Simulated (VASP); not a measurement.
# Si: convergence, excitations by TDDFT

Si, Fd-3m (no. 227), 2 atoms in the cell. LDA, TDDFT by the Casida equation; PAW potentials Si_GW (LDA set). VASP 6.6.1.

Wanted: first bright excitation within 0.05 eV; spectrum broadened by 0.3 eV (imaginary part of ε) within 12 %.

Kernel: local xc kernel.

POSCAR:
```
Si
1.0
    0.0000000000      2.7218511865      2.7218511865
    2.7218511865      0.0000000000      2.7218511865
    2.7218511865      2.7218511865      0.0000000000
Si
2
Direct
    0.5000000000      0.5000000000      0.5000000000
    0.7500000000      0.7500000000      0.7500000000
```

The series start from Conduction bands in the pairs: 4; Valence bands in the pairs: 3; Largest pair energy, which also ends the spectrum (eV): 25; Cutoff of the response function (eV): 150; Grid for exchange-like terms: Normal; k mesh: 6 × 6 × 6. Each series keeps the choices made before it, and each single choice may use up half of a tolerance. Times cover all steps of a run.

## Conduction bands in the pairs

| Conduction bands in the pairs | First bright excitation (eV) | Spectrum broadened by 0.3 eV (imaginary part of ε), largest deviation against the largest value | Time (s) |
|---|---|---|---|
| 1 | 2.523 | 15 % | 4.5 |
| 2 | 2.523 | 6.3 % | 6.2 |
| 4 | 2.523 | 1.3 % | 11 |
| 6 | 2.523 | 0.12 % | 22 |
| 8 (reference) | 2.523 | 0 % | 42 |

Chosen: 4, the loosest value from which every tighter one stays within half of the tolerance.

## Valence bands in the pairs

| Valence bands in the pairs | First bright excitation (eV) | Spectrum broadened by 0.3 eV (imaginary part of ε), largest deviation against the largest value | Time (s) |
|---|---|---|---|
| 1 | 2.524 | 28 % | 4.9 |
| 2 | 2.523 | 1.4 % | 7.2 |
| 3 | 2.523 | 0.55 % | 11 |
| 4 (reference) | 2.523 | 0 % | 17 |

Chosen: 2.

## Largest pair energy, which also ends the spectrum (eV)

| Largest pair energy, which also ends the spectrum (eV) | First bright excitation (eV) | Spectrum broadened by 0.3 eV (imaginary part of ε), largest deviation against the largest value | Time (s) |
|---|---|---|---|
| 6 | 2.523 | 19 % | 5.3 |
| 9 | 2.523 | 2 % | 7.0 |
| 13 | 2.523 | 0.0047 % | 7.2 |
| 18 | 2.523 | 0.0024 % | 7.3 |
| 25 (reference) | 2.523 | 0 % | 7.2 |

Chosen: 9.

## Cutoff of the response function (eV)

| Cutoff of the response function (eV) | First bright excitation (eV) | Spectrum broadened by 0.3 eV (imaginary part of ε), largest deviation against the largest value | Time (s) |
|---|---|---|---|
| 40 | 2.522 | 2 % | 6.9 |
| 80 | 2.523 | 0.11 % | 6.9 |
| 120 | 2.523 | 0.021 % | 6.9 |
| 150 | 2.523 | 0.0047 % | 7.0 |
| 200 (reference) | 2.523 | 0 % | 7.0 |

Chosen: 40.

## Grid for exchange-like terms

| Grid for exchange-like terms | First bright excitation (eV) | Spectrum broadened by 0.3 eV (imaginary part of ε), largest deviation against the largest value | Time (s) |
|---|---|---|---|
| Normal | 2.522 | 0 % | 6.9 |
| Fast | 2.522 | 0.0024 % | 4.6 |

Chosen: Normal; Fast would be accurate enough too and is faster here.

## k mesh

| k mesh | First bright excitation (eV) | Spectrum broadened by 0.3 eV (imaginary part of ε), largest deviation against the largest value | Time (s) |
|---|---|---|---|
| 4 × 4 × 4 | 2.507 | 96 % | 2.5 |
| 6 × 6 × 6 | 2.522 | 24 % | 6.9 |
| 8 × 8 × 8 (reference) | 2.525 | 0 % | 36 |

Chosen: 8 × 8 × 8; the next looser run is off by more than half of the tolerance, so convergence isn't shown beyond this value.

## All choices together

| Input | First bright excitation (eV) | Spectrum broadened by 0.3 eV (imaginary part of ε), largest deviation against the largest value | Time (s) |
|---|---|---|---|
| default band counts on the coarsest mesh (naive) | 2.509 | 98 % | 3.0 |
| chosen settings | 2.525 | 4.9 % | 36 |
| reference settings throughout | 2.525 | 0 % | 942 |

The chosen settings stay within the tolerance of the reference run, but the reference itself isn't shown to be converged in: k mesh.

## The input

INCAR.step1:
```
PREC     = Accurate       # precision mode
ENCUT    = 250            # plane-wave cutoff, eV
ISMEAR   = 0              # smearing method
SIGMA    = 0.02           # smearing width, eV
EDIFF    = 1E-7           # SCF threshold, eV
LASPH    = True           # aspherical terms in the spheres
KPAR     = 4            
LWAVE    = True           # write WAVECAR
LCHARG   = False          # write CHGCAR
LOPTICS  = True           # frequency-dependent dielectric function
ALGO     = Normal         # electronic algorithm
NBANDS   = 16             # bands
NEDOS    = 2000           # points of the DOS
CSHIFT   = 0.1          
GGA      = CA             # functional
```

INCAR.step2:
```
PREC     = Accurate       # precision mode
ENCUT    = 250            # plane-wave cutoff, eV
ISMEAR   = 0              # smearing method
SIGMA    = 0.02           # smearing width, eV
EDIFF    = 1E-7           # SCF threshold, eV
LASPH    = True           # aspherical terms in the spheres
KPAR     = 4            
LWAVE    = False          # write WAVECAR
LCHARG   = False          # write CHGCAR
ALGO     = TDHF           # electronic algorithm
NBANDS   = 16             # bands
NBANDSO  = 2            
NBANDSV  = 4            
IBSE     = 2            
NBSEEIG  = 4            
LHARTREE = True         
LADDER   = False        
LFXC     = True         
ENCUTGW  = 40             # cutoff of the response function
GGA      = CA             # functional
PRECFOCK = Normal       
ANTIRES  = 0            
OMEGAMAX = 9            
CSHIFT   = 0.15         
NOMEGA   = 1000           # frequency points
ISTART   = 1             
```

KPOINTS:
```
Automatic mesh
0
Gamma
  8 8 8
  0 0 0
```

Commands (each step's output is kept before the next begins):
```
cat potpaw_LDA.64/Si_GW/POTCAR > POTCAR
cp INCAR.step1 INCAR
mpirun -np 4 vasp_std > vasp.out
cp INCAR.step2 INCAR
mpirun -np 4 vasp_std > vasp.out
```

Limits: The 8×8×8 mesh is coarse for a spectrum: peaks stand apart that a denser mesh merges, and ε at zero frequency can be far too high; the pairs hold 2 valence and 4 conduction bands, and what lies beyond is missing from ε.

The chosen input took VASP 6.6.1 36 s on 4 cores (Intel Xeon 6975P-C (Granite Rapids)), a shared host.

## An input that fails: no orbital derivatives

VASP's message: WAVEDER is missing or contains insufficient number of bands for this calculation, which will result in incorrect transitions and dielectric function. You should redo the groundstate calculation with LOPTICS = .TRUE. If you wish to proceed anyway, you can set IDIOT = ….

Changes against the starting input:
```
(step 1)
- LOPTICS = True
```
